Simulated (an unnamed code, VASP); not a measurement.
# W4S8NF3 in two plane-wave programs

One calculation is typed for both programs; each brings its own data sets and cutoff. How far apart do they land? The structure shown is the end of the VASP relaxation below.

Program: the unnamed code. Level of theory: plane waves, with VASP 6.6.1 beside it; single point at RPBE with D3(BJ). Results are calculated unless marked as measured.

## 1. The starting structure

The cell holds 16 atoms: 8 S, 4 W, 3 F and 1 N. Cell: a = 6.316 Å, b = 6.316 Å, c = 22.827 Å, α = 90.0°, β = 90.0°, γ = 120.0°. It derives from WS2. NF3 (tilted) over a top site of the (0 0 1) slab of WS2, cut from the database cell (so at first; earlier steps may have moved the atoms). Vacuum lies along c.

Coordinates:

```xyz
16
Lattice="6.3160 0.0000 0.0000 -3.1580 5.4698 0.0000 0.0000 0.0000 22.8268" Properties=species:S:1:pos:R:3
S     3.1580    1.8233    7.9400
S     1.5790    4.5582    7.9400
S     0.0000    1.8233    7.9400
S    -1.5790    4.5582    7.9400
S     3.1581    1.8223   11.0296
S     1.5786    4.5582   11.0298
S    -0.0008    1.8226   11.0300
S    -1.5792    4.5581   11.0237
W     1.5788    0.9125    9.4839
W     0.0006    3.6457    9.4837
W     4.7368    0.9113    9.4844
W     3.1572    3.6458    9.4839
F    -1.6516    2.9637   15.2605
F     3.1433    4.5541   15.2685
F    -1.1767    4.9445   14.4247
N    -2.2039    3.9624   14.4180
```

## 2. VASP: relaxation, RPBE with D3(BJ)

This run makes the geometry at which the two programs are then compared.

Lines of VASP's logs that name or quote its potential files are left out.

INCAR reads:

```
SYSTEM = W4S8NF3
PREC = Normal
ENCUT = 400
EDIFF = 1E-05
NELM = 120
ISMEAR = 0
SIGMA = 0.05
LREAL = Auto
ALGO = Fast
GGA = RP
IVDW = 12
NBANDS = 65
LORBIT = 11
LWAVE = .FALSE.
LCHARG = .FALSE.
NCORE = 4
IBRION = 2
NSW = 60
ISIF = 2
EDIFFG = -0.03
POTIM = 0.4
MAXMIX = 40
IDIPOL = 3
LDIPOL = .TRUE.
DIPOL = 0.5 0.5 0.469
ISYM = 0
```

POSCAR reads:

```
W4S8NF3
1.0
    6.3160015371      0.0000000000      0.0000000000
   -3.1580007687      5.4698177815      0.0000000000
    0.0000000000      0.0000000000     22.8267553070
S W F N
8 4 3 1
Selective dynamics
Direct
    0.6666666700      0.3333333300      0.3478374300  F F F
    0.6666666700      0.8333333300      0.3478374300  F F F
    0.1666666700      0.3333333300      0.3478374300  F F F
    0.1666666700      0.8333333300      0.3478374300  F F F
    0.6666666700      0.3333333300      0.4849727900  T T T
    0.6666666700      0.8333333300      0.4849727900  T T T
    0.1666666700      0.3333333300      0.4849727900  T T T
    0.1666666700      0.8333333300      0.4849727900  T T T
    0.3333333300      0.1666666700      0.4172286300  T T T
    0.3333333300      0.6666666700      0.4172286300  T T T
    0.8333333300      0.1666666700      0.4172286300  T T T
    0.8333333300      0.6666666700      0.4172286300  T T T
    0.0724623400      0.5885925800      0.6520968500  T T T
   -0.0242580700      0.8729714200      0.6521625700  T T T
    0.1666666700      0.8333333300      0.5778462700  T T T
   -0.0098438300      0.7064982900      0.6178212900  T T T
```

KPOINTS reads:

```
Automatic mesh
0
Gamma
3 3 1
0 0 0
```

PAW data sets: S, W, F and N (PBE family, release 64).

Command:

```console
mpirun -np 4 vasp_std
```

Numbers of over 12 decimals in the logs are rounded to 6 here.

The program printed:

```text
[banner, memory and clock lines left out]
running    4 mpi-ranks, on    1 nodes
 distrk:  each k-point on    4 cores,    1 groups
 distr:  one band on    4 cores,    1 groups

 POSCAR found type information on POSCAR S W F N
 POSCAR found :  4 types and      16 ions
|                                                                             |
|               ----> ADVICE to this user running VASP <----                  |
|                                                                             |
|     You enforced a specific xc type in the INCAR file but a different       |
|     [... a line on the potential file left out ...]
|     I HOPE YOU KNOW WHAT YOU ARE DOING!                                     |
|                                                                             |

 LDA part: xc-table for (Slater+PW92), standard interpolation
 POSCAR, INCAR and KPOINTS ok, starting setup
 FFT: planning ... GRIDC
 FFT: planning ... GRID_SOFT
 FFT: planning ... GRID
 WAVECAR not read
 entering main loop
       N       E                     dE             d eps       ncg     rms          rms(c)
DAV:   1     0.769853680684E+03    0.76985E+03   -0.33013E+04   690   0.961E+02
DAV:   2     0.340631412913E+01   -0.76645E+03   -0.73982E+03   948   0.244E+02
DAV:   3    -0.107115425575E+03   -0.11052E+03   -0.10952E+03   764   0.104E+02
DAV:   4    -0.110367896711E+03   -0.32525E+01   -0.32249E+01   876   0.192E+01
DAV:   5    -0.110468278992E+03   -0.10038E+00   -0.10020E+00   924   0.304E+00    0.574E+01
RMM:   6    -0.103766318943E+03    0.67020E+01   -0.19626E+01   658   0.131E+01    0.232E+01
RMM:   7    -0.103078084911E+03    0.68823E+00   -0.60630E+00   655   0.838E+00    0.143E+01
RMM:   8    -0.103158278875E+03   -0.80194E-01   -0.25174E+00   681   0.486E+00    0.335E+00
RMM:   9    -0.103093848384E+03    0.64430E-01   -0.40417E-01   667   0.272E+00    0.204E+00
RMM:  10    -0.103082366220E+03    0.11482E-01   -0.13971E-01   710   0.113E+00    0.152E+00
RMM:  11    -0.103081182616E+03    0.11836E-02   -0.35971E-02   798   0.554E-01    0.848E-01
RMM:  12    -0.103079975468E+03    0.12071E-02   -0.88466E-03   763   0.275E-01    0.748E-01
RMM:  13    -0.103079149570E+03    0.82590E-03   -0.34110E-03   773   0.168E-01    0.611E-01
RMM:  14    -0.103078944655E+03    0.20492E-03   -0.38127E-03   733   0.155E-01    0.191E-01
RMM:  15    -0.103078948385E+03   -0.37303E-05   -0.12324E-03   732   0.909E-02    0.559E-02
RMM:  16    -0.103079095907E+03   -0.14752E-03   -0.42317E-04   689   0.645E-02    0.511E-02
RMM:  17    -0.103079355451E+03   -0.25954E-03   -0.15739E-04   662   0.389E-02    0.224E-02
RMM:  18    -0.103079561740E+03   -0.20629E-03   -0.11724E-04   600   0.262E-02    0.534E-02
RMM:  19    -0.103079677188E+03   -0.11545E-03   -0.38810E-05   481   0.154E-02    0.308E-02
RMM:  20    -0.103079796153E+03   -0.11897E-03   -0.26301E-05   441   0.135E-02    0.261E-02
RMM:  21    -0.103079829810E+03   -0.33657E-04   -0.78723E-06   406   0.831E-03    0.169E-02
RMM:  22    -0.103079859155E+03   -0.29345E-04   -0.48060E-06   389   0.685E-03    0.673E-03
RMM:  23    -0.103079886809E+03   -0.27653E-04   -0.37778E-06   380   0.568E-03    0.663E-03
RMM:  24    -0.103079891453E+03   -0.46442E-05   -0.12096E-06   317   0.360E-03
   1 F= -.12701349E+03 E0= -.12701349E+03  d E =-.127013E+03
[...]
2 F= -.12736394E+03 E0= -.12736394E+03  d E =-.350450E+00
[...]
3 F= -.12774550E+03 E0= -.12774550E+03  d E =-.732012E+00
[...]
4 F= -.12797874E+03 E0= -.12797874E+03  d E =-.233235E+00
[...]
5 F= -.12799450E+03 E0= -.12799450E+03  d E =-.248996E+00
[...]
6 F= -.12807580E+03 E0= -.12807580E+03  d E =-.813010E-01
[...]
7 F= -.12809191E+03 E0= -.12809191E+03  d E =-.974150E-01
 curvature:  -1.11 expect dE=-0.135E+00 dE for cont linesearch -0.303E-04
 trial: gam= 1.03054 g(F)=  0.121E+00 g(S)=  0.000E+00 ort = 0.208E-02 (trialstep = 0.595E+00)
 search vector abs. value=  0.294E+00
 bond charge predicted
       N       E                     dE             d eps       ncg     rms          rms(c)
DAV:   1    -0.103934538357E+03    0.18548E-01   -0.24605E+01   650   0.181E+01    0.124E+00
RMM:   2    -0.103989910970E+03   -0.55373E-01   -0.68032E-01   650   0.293E+00    0.515E-01
RMM:   3    -0.103994135000E+03   -0.42240E-02   -0.52560E-02   674   0.949E-01    0.268E-01
RMM:   4    -0.103995732986E+03   -0.15980E-02   -0.10929E-02   662   0.400E-01    0.162E-01
RMM:   5    -0.103995569960E+03    0.16303E-03   -0.24777E-03   651   0.185E-01    0.897E-02
RMM:   6    -0.103995943842E+03   -0.37388E-03   -0.66488E-04   666   0.873E-02    0.570E-02
RMM:   7    -0.103996137592E+03   -0.19375E-03   -0.17969E-04   630   0.400E-02    0.229E-02
RMM:   8    -0.103996225654E+03   -0.88062E-04   -0.75839E-05   576   0.239E-02    0.823E-03
RMM:   9    -0.103996234927E+03   -0.92735E-05   -0.16678E-05   417   0.130E-02
   8 F= -.12815640E+03 E0= -.12815640E+03  d E =-.644841E-01
 trial-energy change:   -0.064484  1 .order   -0.064032   -0.073481   -0.054582
[... the rest is left out ...]
```

OUTCAR, selected parts (step 2):

```text
ion  position               nearest neighbor table
   1  0.667  0.333  0.348-  11 2.42   9 2.42  12 2.42
   2  0.667  0.833  0.348-  12 2.42  10 2.42  11 2.42
   3  0.167  0.333  0.348-   9 2.42  11 2.42  10 2.42
   4  0.167  0.833  0.348-  10 2.42  12 2.42   9 2.42
   5  0.667  0.333  0.485-  11 2.39   9 2.39  12 2.39
   6  0.667  0.833  0.485-  12 2.39  10 2.39  11 2.39
   7  0.167  0.333  0.485-   9 2.39  11 2.39  10 2.39
   8  0.167  0.833  0.485-  15 2.12  10 2.39  12 2.39   9 2.39
   9  0.333  0.167  0.417-   7 2.39   5 2.39   8 2.39   3 2.42   1 2.42   4 2.42  12 3.16  12 3.16
                            11 3.16  11 3.16  10 3.16  10 3.16
  10  0.333  0.667  0.417-   8 2.39   6 2.39   7 2.39   4 2.42   2 2.42   3 2.42  11 3.16  11 3.16
                            12 3.16  12 3.16   9 3.16   9 3.16
  11  0.833  0.167  0.417-   5 2.39   7 2.39   6 2.39   1 2.42   3 2.42   2 2.42  10 3.16  10 3.16
                             9 3.16   9 3.16  12 3.16  12 3.16
  12  0.833  0.667  0.417-   6 2.39   8 2.39   5 2.39   2 2.42   4 2.42   1 2.42   9 3.16   9 3.16
                            10 3.16  10 3.16  11 3.16  11 3.16
  13  0.072  0.589  0.652-  16 1.35
  14  0.976  0.873  0.652-  16 1.35
  15  0.167  0.833  0.578-  16 1.35   8 2.12
  16  0.990  0.706  0.618-  14 1.35  13 1.35  15 1.35

 Found      5 irreducible k-points:

   k-points           NKPTS =      5   k-points in BZ     NKDIM =      5   number of bands    NBANDS=     65

   dimension x,y,z NGX =    32 NGY =   32 NGZ =  112
   dimension x,y,z NGXF=    64 NGYF=   64 NGZF=  224

   ENCUT  =  400.0 eV  29.40 Ry    5.42 a.u.  10.30 10.30 37.22*2*pi/ulx,y,z

   NELECT =      98.0000    total number of electrons

 k-points in reciprocal lattice and weights: Automatic mesh
   0.00000000  0.00000000  0.00000000       0.111
   0.33333333 -0.00000000  0.00000000       0.222
   0.00000000  0.33333333  0.00000000       0.222
  -0.33333333  0.33333333  0.00000000       0.222
   0.33333333  0.33333333  0.00000000       0.222

 Edisp (eV)  -23.89985

 dipolmoment           0.000000      0.000000      0.046092 electrons x Angstroem

 average (electrostatic) potential at core
       1 -93.8216       2 -93.8215       3 -93.8218       4 -93.8189       5 -93.8194
       6 -93.8206       7 -93.8227       8 -93.8130       9 -48.0071      10 -48.0078
      11 -48.0086      12 -48.0062      13 -84.2186      14 -84.2179      15 -84.2032
      16 -76.8728

 E-fermi :  -1.9178

 k-point     1 :       0.0000    0.0000    0.0000
  band No.  band energies     occupation
    ...
     45      -3.5375      2.00000
     46      -3.1892      2.00000
     47      -3.1889      2.00000
     48      -3.1837      2.00000
     49      -2.2451      2.00000
     50       0.6613      0.00000
     51       0.6635      0.00000
     52       0.6638      0.00000
     53       0.7234      0.00000
     54       0.7238      0.00000
    ...

 k-point     2 :       0.3333   -0.0000    0.0000
  band No.  band energies     occupation
    ...
     45      -3.6281      2.00000
     46      -3.4726      2.00000
     47      -2.8825      2.00000
     48      -2.8766      2.00000
     49      -2.5927      2.00000
     50       0.2438      0.00000
     51       0.3834      0.00000
     52       0.3916      0.00000
     53       0.3941      0.00000
     54       0.4503      0.00000
    ...

 k-point     3 :       0.0000    0.3333    0.0000
  band No.  band energies     occupation
    ...
     45      -3.6279      2.00000
     46      -3.4728      2.00000
     47      -2.8833      2.00000
     48      -2.8755      2.00000
     49      -2.5925      2.00000
     50       0.2438      0.00000
     51       0.3827      0.00000
     52       0.3907      0.00000
     53       0.3943      0.00000
     54       0.4491      0.00000
    ...

 Edisp (eV)  -23.90097

  Total     -22.09180   -22.09078    -3.97703    -0.06978    -0.11715    -0.14442
  in kB     -44.88305   -44.88097    -8.07998    -0.14176    -0.23801    -0.29341
  external pressure =      -32.61 kB  Pullay stress =        0.00 kB

  energy-cutoff  :      400.00
  volume of cell :      788.60
      direct lattice vectors                 reciprocal lattice vectors
     6.316001537  0.000000000  0.000000000     0.158328017  0.091410723  0.000000000
    -3.158000769  5.469817781  0.000000000     0.000000000  0.182821447  0.000000000
     0.000000000  0.000000000 22.826755307     0.000000000  0.000000000  0.043808241

 POSITION                                       TOTAL-FORCE (eV/Angst)
 -----------------------------------------------------------------------------------
      3.15800      1.82327      7.94000         0.002415     -0.005591     -0.017842
      1.57900      4.55818      7.94000        -0.001165     -0.000290     -0.016531
      0.00000      1.82327      7.94000        -0.006631     -0.005671     -0.017582
     -1.57900      4.55818      7.94000        -0.001769     -0.001704     -0.017698
      3.15814      1.82228     11.02960        -0.004825      0.009898      0.005020
      1.57859      4.55817     11.02980         0.004972     -0.006341      0.001911
     -0.00079      1.82261     11.03002         0.008449      0.006250     -0.001730
     -1.57922      4.55807     11.02371         0.002598      0.001510      0.003727
      1.57880      0.91249      9.48389         0.001186     -0.009407      0.010996
      0.00058      3.64574      9.48375        -0.004397      0.005889      0.017346
      4.73685      0.91133      9.48437         0.000142     -0.000068      0.018549
      3.15720      3.64578      9.48391         0.002776      0.002868      0.015762
     -1.65157      2.96374     15.26051         0.010474     -0.012215     -0.008546
      3.14331      4.55408     15.26849        -0.013631      0.009635     -0.005332
     -1.17674      4.94451     14.42468         0.001990      0.005280      0.018720
     -2.20389      3.96238     14.41801        -0.002583     -0.000044     -0.006769
 -----------------------------------------------------------------------------------
    total drift:                               -0.000606      0.006055      0.139984

  FREE ENERGIE OF THE ION-ELECTRON SYSTEM (eV)
  ---------------------------------------------------
  free  energy   TOTEN  =      -128.6365591536 eV

  energy  without entropy=     -128.6365591536  energy(sigma->0) =     -128.63655915

 reached required accuracy - stopping structural energy minimisation

 vacuum level on the upper side and lower side of the slab         3.299         3.074

 total charge
# of ion       s       p       d       tot
------------------------------------------
    1        1.362   2.386   0.000   3.748
    2        1.362   2.386   0.000   3.748
    3        1.362   2.386   0.000   3.748
    4        1.362   2.385   0.000   3.747
    5        1.362   2.386   0.000   3.748
    6        1.362   2.386   0.000   3.747
    7        1.362   2.386   0.000   3.748
    8        1.363   2.389   0.000   3.752
    9        0.582   0.744   4.284   5.610
   10        0.582   0.744   4.283   5.610
   11        0.582   0.744   4.283   5.609
   12        0.582   0.744   4.284   5.610
   13        1.802   4.273   0.000   6.075
   14        1.802   4.273   0.000   6.075
   15        1.802   4.273   0.000   6.075
   16        1.371   2.011   0.000   3.382
--------------------------------------------------
tot         20.001  36.896  17.134  74.031

[... 2 further parts left out ...]
```

CONTCAR:

```
W4S8NF3
   1.00000000000000
     6.3160015371000000    0.0000000000000000    0.0000000000000000
    -3.1580007687000000    5.4698177814999998    0.0000000000000000
     0.0000000000000000    0.0000000000000000   22.8267553069999991
  S               W               F               N
     8     4     3     1
Selective dynamics
Direct
     0.6666666699999979    0.3333333300000021    0.3478374299999984   F   F   F
     0.6666666699999979    0.8333333300000021    0.3478374299999984   F   F   F
     0.1666666699999979    0.3333333300000021    0.3478374299999984   F   F   F
     0.1666666699999979    0.8333333300000021    0.3478374299999984   F   F   F
     0.6665975264817500    0.3331515220734346    0.4831874008363038   T   T   T
     0.6666005191953968    0.8333303921932977    0.4831959269869274   T   T   T
     0.1664805726687123    0.3332124291336131    0.4832055966252245   T   T   T
     0.1666217814343306    0.8333128231030112    0.4829295409807849   T   T   T
     0.3333803092047193    0.1668229410987050    0.4154726468594972   T   T   T
     0.3333521566440660    0.6665202553503307    0.4154663804579885   T   T   T
     0.8332805983343583    0.1666104859291928    0.4154933986268485   T   T   T
     0.8331357228294538    0.6665265081904097    0.4154733018057572   T   T   T
     0.0094282158357001    0.5418355622062750    0.6685358962346335   T   T   T
     0.9139657393005161    0.8325830041971625    0.6688858470498357   T   T   T
     0.2656706585720759    0.9039622284129817    0.6319200110027912   T   T   T
     0.0132666297376548    0.7244073605107708    0.6316274790728236   T   T   T
```

This run has no spin polarisation, so a moment on W, if there is one, isn't seen. The data set W keeps the semicore shell frozen, which is cheaper and a little less accurate.

[end of part 1 of 2]

[Lines on the potential files, build, host, timing and source positions are cut from VASP's logs without a mark.]

[Logs are printed without paths, hosts, clocks, repeated set-up lines and the standing remarks that a program may print on its own settings, such as how far it seeks lower states.]

[Hosts, paths, dates, database ids (printed as entryN), source tags and the programs' standing remarks are cut or masked in the printed files.]
